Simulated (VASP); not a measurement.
# CuSn (P6_3/mmc) in VASP: further runs

CuSn is run at these levels: r2SCAN; tasks: single point.

All numbers are computed with VASP 6.6.1; they aren't measurements. Logs are shortened: lines on timing, memory, paths and dates and some standing lists are left out, and cuts for length are marked.

## 1. The cell of the first run

The structure is hexagonal, space group P6_3/mmc (No. 194). The conventional cell has a = 4.054 Å, b = 4.054 Å, c = 4.920 Å, α = 90.00°, β = 90.00°, γ = 120.00°. Within 3.2 Å of Cu (site symmetry -3m) lie 2 Cu at 2.46 Å and 6 Sn at 2.64 Å. Sn (site symmetry -6m2) has 6 Cu at 2.64 Å and 6 Sn at 3.40 Å within 3.5 Å.

## 2. Single point, r2SCAN

POSCAR

```
CuSn
1.0
    4.0544009393      0.0000000000      0.0000000000
   -2.0272004697      3.5112142106      0.0000000000
    0.0000000000      0.0000000000      4.9201362700
Cu Sn
2 2
Direct
    0.0000000000      0.0000000000      0.0000000000
    0.0000000000      0.0000000000      0.5000000000
    0.3333333333      0.6666666667      0.2500000000
    0.6666666667      0.3333333333      0.7500000000
```

INCAR.step1

```
SYSTEM = CuSn
PREC = Accurate
ENCUT = 520
ISMEAR = -1
SIGMA = 0.1
LREAL = .FALSE.
LASPH = .TRUE.
NELM = 100
NBANDS = 33
GGA = PE
ALGO = Normal
EDIFF = 1E-4
LWAVE = .TRUE.
LCHARG = .FALSE.
```

INCAR.step2

```
SYSTEM = CuSn
PREC = Accurate
ENCUT = 520
EDIFF = 1E-7
ISMEAR = -1
SIGMA = 0.1
LREAL = .FALSE.
LASPH = .TRUE.
NELM = 100
ALGO = Normal
ISIF = 2
LWAVE = .FALSE.
LCHARG = .FALSE.
METAGGA = R2SCAN
LMIXTAU = .TRUE.
NBANDS = 33
ISTART = 1
```

KPOINTS

```
regular mesh
0
G
  9 9 7
  0 0 0
```

Potentials or basis: VASP PAW PBE potentials, release 64 (Cu, Sn_d).

Run with:

```
> cat potpaw_PBE.64/Cu/POTCAR potpaw_PBE.64/Sn_d/POTCAR > POTCAR
> cp INCAR.step1 INCAR
> mpirun -np 1 vasp_std > vasp.out
> cp INCAR.step2 INCAR
> mpirun -np 1 vasp_std > vasp.out
```

OUTCAR:

```text
SYSTEM = CuSn
   PREC = Accurate
   ENCUT = 520
   EDIFF = 1E-7
   ISMEAR = -1
   LREAL = .FALSE.
   LASPH = .TRUE.
   NELM = 100
   ISIF = 2
   METAGGA = R2SCAN
   ISTART = 1

 ion  position               nearest neighbor table
   1  0.000  0.000  0.000-   2 2.46   2 2.46   4 2.64   3 2.64   4 2.64   3 2.64   4 2.64   3 2.64

   2  0.000  0.000  0.500-   1 2.46   1 2.46   4 2.64   3 2.64   4 2.64   3 2.64   4 2.64   3 2.64

   3  0.333  0.667  0.250-   1 2.64   2 2.64   1 2.64   2 2.64   1 2.64   2 2.64   4 3.40   4 3.40
                             4 3.40   4 3.40   4 3.40   4 3.40
   4  0.667  0.333  0.750-   1 2.64   2 2.64   1 2.64   2 2.64   1 2.64   2 2.64   3 3.40   3 3.40
                             3 3.40   3 3.40   3 3.40   3 3.40

  LATTYP: Found a hexagonal cell.
 ALAT       =     4.0544009393
 C/A-ratio  =     1.2135297776

  Lattice vectors:

 A1 = (   4.0544009393,   0.0000000000,   0.0000000000)
 A2 = (  -2.0272004697,   3.5112142106,   0.0000000000)
 A3 = (   0.0000000000,   0.0000000000,   4.9201362700)

Analysis of symmetry for initial positions (statically):
=====================================================================
 Subroutine PRICEL returns:
 Original cell was already a primitive cell.

 Routine SETGRP: Setting up the symmetry group for a
 hexagonal supercell.

 Subroutine GETGRP returns: Found 24 space group operations
 (whereof 12 operations were pure point group operations)
 out of a pool of 24 trial point group operations.

The static configuration has the point symmetry D_3d.
 The point group associated with its full space group is D_6h.

Analysis of symmetry for dynamics (positions and initial velocities):
=====================================================================
 Subroutine PRICEL returns:
 Original cell was already a primitive cell.

 Routine SETGRP: Setting up the symmetry group for a
 hexagonal supercell.

 Subroutine GETGRP returns: Found 24 space group operations
 (whereof 12 operations were pure point group operations)
 out of a pool of 24 trial point group operations.

The dynamic configuration has the point symmetry D_3d.
 The point group associated with its full space group is D_6h.

 Subroutine INISYM returns: Found 24 space group operations
 (whereof 12 operations are pure point group operations),
 and found     1 'primitive' translations

----------------------------------------------------------------------------------------

                                     Primitive cell

  volume of cell :      70.0424

  direct lattice vectors                    reciprocal lattice vectors
     4.054400939  0.000000000  0.000000000     0.246645562  0.142400882  0.000000000
    -2.027200470  3.511214211  0.000000000     0.000000000  0.284801764  0.000000000
     0.000000000  0.000000000  4.920136270     0.000000000  0.000000000  0.203246403

  length of vectors
     4.054400939  4.054400939  4.920136270     0.284801764  0.284801764  0.203246403

  position of ions in fractional coordinates (direct lattice)
     0.000000000  0.000000000  0.000000000
     0.000000000  0.000000000  0.500000000
     0.333333333  0.666666667  0.250000000
     0.666666667  0.333333333  0.750000000

  ion indices of the primitive-cell ions
   primitive index   ion index
                 1           1
                 2           2
                 3           3
                 4           4

----------------------------------------------------------------------------------------

 KPOINTS: regular mesh

Automatic generation of k-mesh.
 Grid dimensions read from file:
 generate k-points for:    9    9    7

 Generating k-lattice:

  Cartesian coordinates                     Fractional coordinates (reciprocal lattice)
     0.027405062  0.015822320  0.000000000     0.111111111 -0.000000000  0.000000000
     0.000000000  0.031644640  0.000000000     0.000000000  0.111111111  0.000000000
     0.000000000  0.000000000  0.029035200     0.000000000  0.000000000  0.142857143

  Length of vectors
     0.031644640  0.031644640  0.029035200

  Shift w.r.t. Gamma in fractional coordinates (k-lattice)
     0.000000000  0.000000000  0.000000000

 Subroutine IBZKPT returns following result:
 ===========================================

 Found     48 irreducible k-points:

 Following reciprocal coordinates:
            Coordinates               Weight
  0.000000  0.000000  0.000000      1.000000
  0.111111  0.000000  0.000000      6.000000
  0.222222  0.000000  0.000000      6.000000
  0.333333  0.000000  0.000000      6.000000
  0.444444  0.000000  0.000000      6.000000
  0.111111  0.111111  0.000000      6.000000
[... 16 lines left out ...]
  0.333333  0.222222  0.142857     24.000000
  0.333333  0.333333  0.142857      4.000000
 [... further k-points ...]
   k-points           NKPTS =     48   k-points in BZ     NKDIM =     48   number of bands    NBANDS=     33
   number of dos      NEDOS =    301   number of ions     NIONS =      4
   total plane-waves  NPLWV =  36000
   dimension x,y,z NGX =    30 NGY =   30 NGZ =   40
   dimension x,y,z NGXF=    60 NGYF=   60 NGZF=   80
   ions per type =               2   2
   NGX,Y,Z   is equivalent  to a cutoff of  12.30, 12.30, 13.52 a.u.
   NGXF,Y,Z  is equivalent  to a cutoff of  24.60, 24.60, 27.03 a.u.
 SYSTEM =  CuSn
   PREC   = accura    normal or accurate (medium, high low for compatibility)
   ISTART =      1    job   : 0-new  1-cont  2-samecut
   ICHARG =      0    charge: 1-file 2-atom 10-const
   ISPIN  =      1    spin polarized calculation?
   LNONCOLLINEAR =      F non collinear calculations
   LSORBIT =      F    spin-orbit coupling
   LASPH  =      T    aspherical Exc in radial PAW
   ENCUT  =  520.0 eV  38.22 Ry    6.18 a.u.   7.54  7.54  9.15*2*pi/ulx,y,z
   NELM   =    100;   NELMIN=  2; NELMDL=  0     # of ELM steps
   EDIFF  = 0.1E-06   stopping-criterion for ELM
   LREAL  =      F    real-space projection
   EDIFFG = 0.1E-05   stopping-criterion for IOM
   NSW    =      0    number of steps for IOM
   IBRION =     -1    ionic relax: 0-MD 1-quasi-New 2-CG
   NFREE  =      0    steps in history (QN), initial steepest desc. (CG)
   ISIF   =      2    stress and relaxation
   ISYM   =      2    0-nonsym 1-usesym 2-fastsym
   POTIM  = 0.5000    time-step for ionic-motion
   TEBEG  =    0.0;   TEEND  =   0.0 temperature during run
   PSTRESS=    0.0 pullay stress
   NELECT =      50.0000    total number of electrons
   NUPDOWN=      -1.0000    fix difference up-down
   EMIN   =  10.00;   EMAX   =-10.00  energy-range for DOS
   EFERMI =   0.00;   METHOD = LEGACY
   ISMEAR =    -1;   SIGMA  =   0.10  broadening in eV -4-tet -1-fermi 0-gaus
   EFERMI_NEDOS =   21; number of points for ismear=-14 and -15
   IALGO  =     38    algorithm
   IMIX   =      4    mixing-type and parameters
     AMIX     =   0.40;   BMIX     =  1.00
     AMIX_MAG =   1.60;   BMIX_MAG =  1.00
  volume/ion in A,a.u.               =      17.51       118.17
  Fermi-wavevector in a.u.,A,eV,Ry     =   1.463113  2.764882 29.125975  2.140699
  Thomas-Fermi vector in A             =   2.579246
   LORBIT       =      0    0 simple, 1 ext, 2 COOP (PROOUT), +10 PAW based schemes
   METAGGA = R2SCAN    functional components
   LHFCALC =     F    Hartree Fock is set to
   AEXX    =    0.0000 exact exchange contribution
   IVDW    =     0    specifies the selected vdW correction
   LEPSILON=     F    determine dielectric tensor
   LRPA    =     F    only Hartree local field effects (RPA)
 non-spin polarized calculation
  energy-cutoff  :      520.00
  volume of cell :       70.04
 maximum number of plane-waves:      1904
 NGX is ok and might be reduce to    30
   NGX = 15   NGY = 15   NGZ = 19

 number of electron      50.0000020 magnetization

 Free energy of the ion-electron system (eV)
  ---------------------------------------------------
  ext. energy  EPLUGINS =         0.00000000
  ---------------------------------------------------
  free energy    TOTEN  =       -71.04008961 eV

  energy without entropy =      -71.00718478  energy(sigma->0) =      -71.02363720

 E-fermi :   9.1823     XC(G=0): -12.5821

 val. band max:        9.1163936725   @ k =   0.2222   0.0000   0.2857
 cond. band min:       9.2486680614   @ k =   0.3333   0.0000   0.4286
 fundamental gap:      0.1322743890
 Fermi energy:         9.1822643626

 k-point     1 :       0.0000    0.0000    0.0000
  band No.  band energies     occupation
      1     -13.0589      2.00000
      2     -13.0589      2.00000
      3     -13.0138      2.00000
      4     -12.9699      2.00000
      5     -12.9699      2.00000
      6     -12.9617      2.00000
[... 25 lines left out ...]
     32      17.2189      0.00000
     33      17.3218      0.00000

 k-point     2 :       0.1111    0.0000    0.0000
  band No.  band energies     occupation
      1     -13.0619      2.00000
      2     -13.0570      2.00000
      3     -13.0140      2.00000
      4     -12.9786      2.00000
      5     -12.9683      2.00000
      6     -12.9562      2.00000
[... 25 lines left out ...]
     32      16.6224      0.00000
     33      16.9064      0.00000

 k-point     3 :       0.2222    0.0000    0.0000
  band No.  band energies     occupation
      1     -13.0689      2.00000
      2     -13.0535      2.00000
      3     -13.0186      2.00000
      4     -12.9850      2.00000
      5     -12.9621      2.00000
      6     -12.9458      2.00000
[... 25 lines left out ...]
     32      16.2166      0.00000
     33      17.1192      0.00000

 k-point     4 :       0.3333    0.0000    0.0000
  band No.  band energies     occupation
      1     -13.0762      2.00000
      2     -13.0531      2.00000
      3     -13.0296      2.00000
      4     -12.9797      2.00000
      5     -12.9537      2.00000
      6     -12.9402      2.00000
[... 25 lines left out ...]
     32      16.2466      0.00000
     33      18.4576      0.00000

 k-point     5 :       0.4444    0.0000    0.0000
  band No.  band energies     occupation
      1     -13.0808      2.00000
      2     -13.0553      2.00000
      3     -13.0377      2.00000
      4     -12.9728      2.00000
      5     -12.9478      2.00000
      6     -12.9444      2.00000
[... 604 lines left out ...]
 k-point    22 :       0.2222    0.2222    0.1429
  band No.  band energies     occupation
      1     -13.0863      2.00000
      2     -13.0325      2.00000
      3     -13.0108      2.00000
      4     -12.9987      2.00000
      5     -12.9593      2.00000
      6     -12.9534      2.00000
[... 25 lines left out ...]
     32      18.3869      0.00000
     33      18.5194      0.00000

 k-point    23 :       0.3333    0.2222    0.1429
  band No.  band energies     occupation
      1     -13.0944      2.00000
      2     -13.0227      2.00000
      3     -13.0118      2.00000
      4     -12.9895      2.00000
      5     -12.9705      2.00000
      6     -12.9604      2.00000
[... 25 lines left out ...]
     32      18.3555      0.00000
     33      19.9058      0.00000

 k-point    24 :       0.3333    0.3333    0.1429
  band No.  band energies     occupation
      1     -13.0996      2.00000
      2     -13.0079      2.00000
      3     -13.0079      2.00000
      4     -12.9824      2.00000
      5     -12.9789      2.00000
      6     -12.9789      2.00000
[... 25 lines left out ...]
     32      17.3894      0.00000
     33      20.3155      0.00000

 [... further k-points ...]

------------------------ aborting loop because EDIFF is reached ----------------------------------------

  FORCE on cell =-STRESS in cart. coord.  units (eV):
  Direction    XX          YY          ZZ          XY          YZ          ZX
  --------------------------------------------------------------------------------------
  -------------------------------------------------------------------------------------
  Total        2.9419658      2.9419658      2.7314653     -0.0000000      0.0000000      0.0000000
  in kB       67.2956602     67.2956602     62.4805896     -0.0000000      0.0000000      0.0000000
  external PRESSURE =      65.6906367 kB  Pullay stress =       0.0000000 kB

 VOLUME and BASIS-vectors are now :
 -----------------------------------------------------------------------------
  energy-cutoff  :      520.00
  volume of cell :       70.04
      direct lattice vectors                 reciprocal lattice vectors
     4.054400939  0.000000000  0.000000000     0.246645562  0.142400882  0.000000000
    -2.027200470  3.511214211  0.000000000     0.000000000  0.284801764  0.000000000
     0.000000000  0.000000000  4.920136270     0.000000000  0.000000000  0.203246403

 POSITION                                       TOTAL-FORCE (eV/Angst)
 -----------------------------------------------------------------------------------
      0.00000      0.00000      0.00000        -0.000000      0.000000      0.000000
      0.00000      0.00000      2.46007        -0.000000      0.000000      0.000000
     -0.00000      2.34081      1.23003        -0.000000      0.000000     -0.000000
      2.02720      1.17040      3.69010         0.000000     -0.000000      0.000000
 -----------------------------------------------------------------------------------
    total drift:                               -0.000000      0.000000     -0.000000

  FREE ENERGIE OF THE ION-ELECTRON SYSTEM (eV)
  ---------------------------------------------------
  free  energy   TOTEN  =       -71.0400896145 eV

  energy  without entropy=      -71.0071847816  energy(sigma->0) =      -71.02363720
```

Run time: 9.6 min. Hardware: 1 thread of Intel Xeon 8259CL, shared host; peak memory 0.25 GiB.

Results:

- Free energy: -71.0401 eV
- Pressure: 6.6 GPa
- Band gap on the k mesh: zero (bands 25 and 26 overlap by 4.85 eV)

Caveat: the cell stands under pressure; the PAW data sets were made with another functional, which shifts forces and pressure a little; spin-orbit coupling is left out, which moves the levels of the heavy elements.

(Continued in part 2 of 2.)

The gap in the log of VASP goes by the Fermi energy; the results here count the filled bands.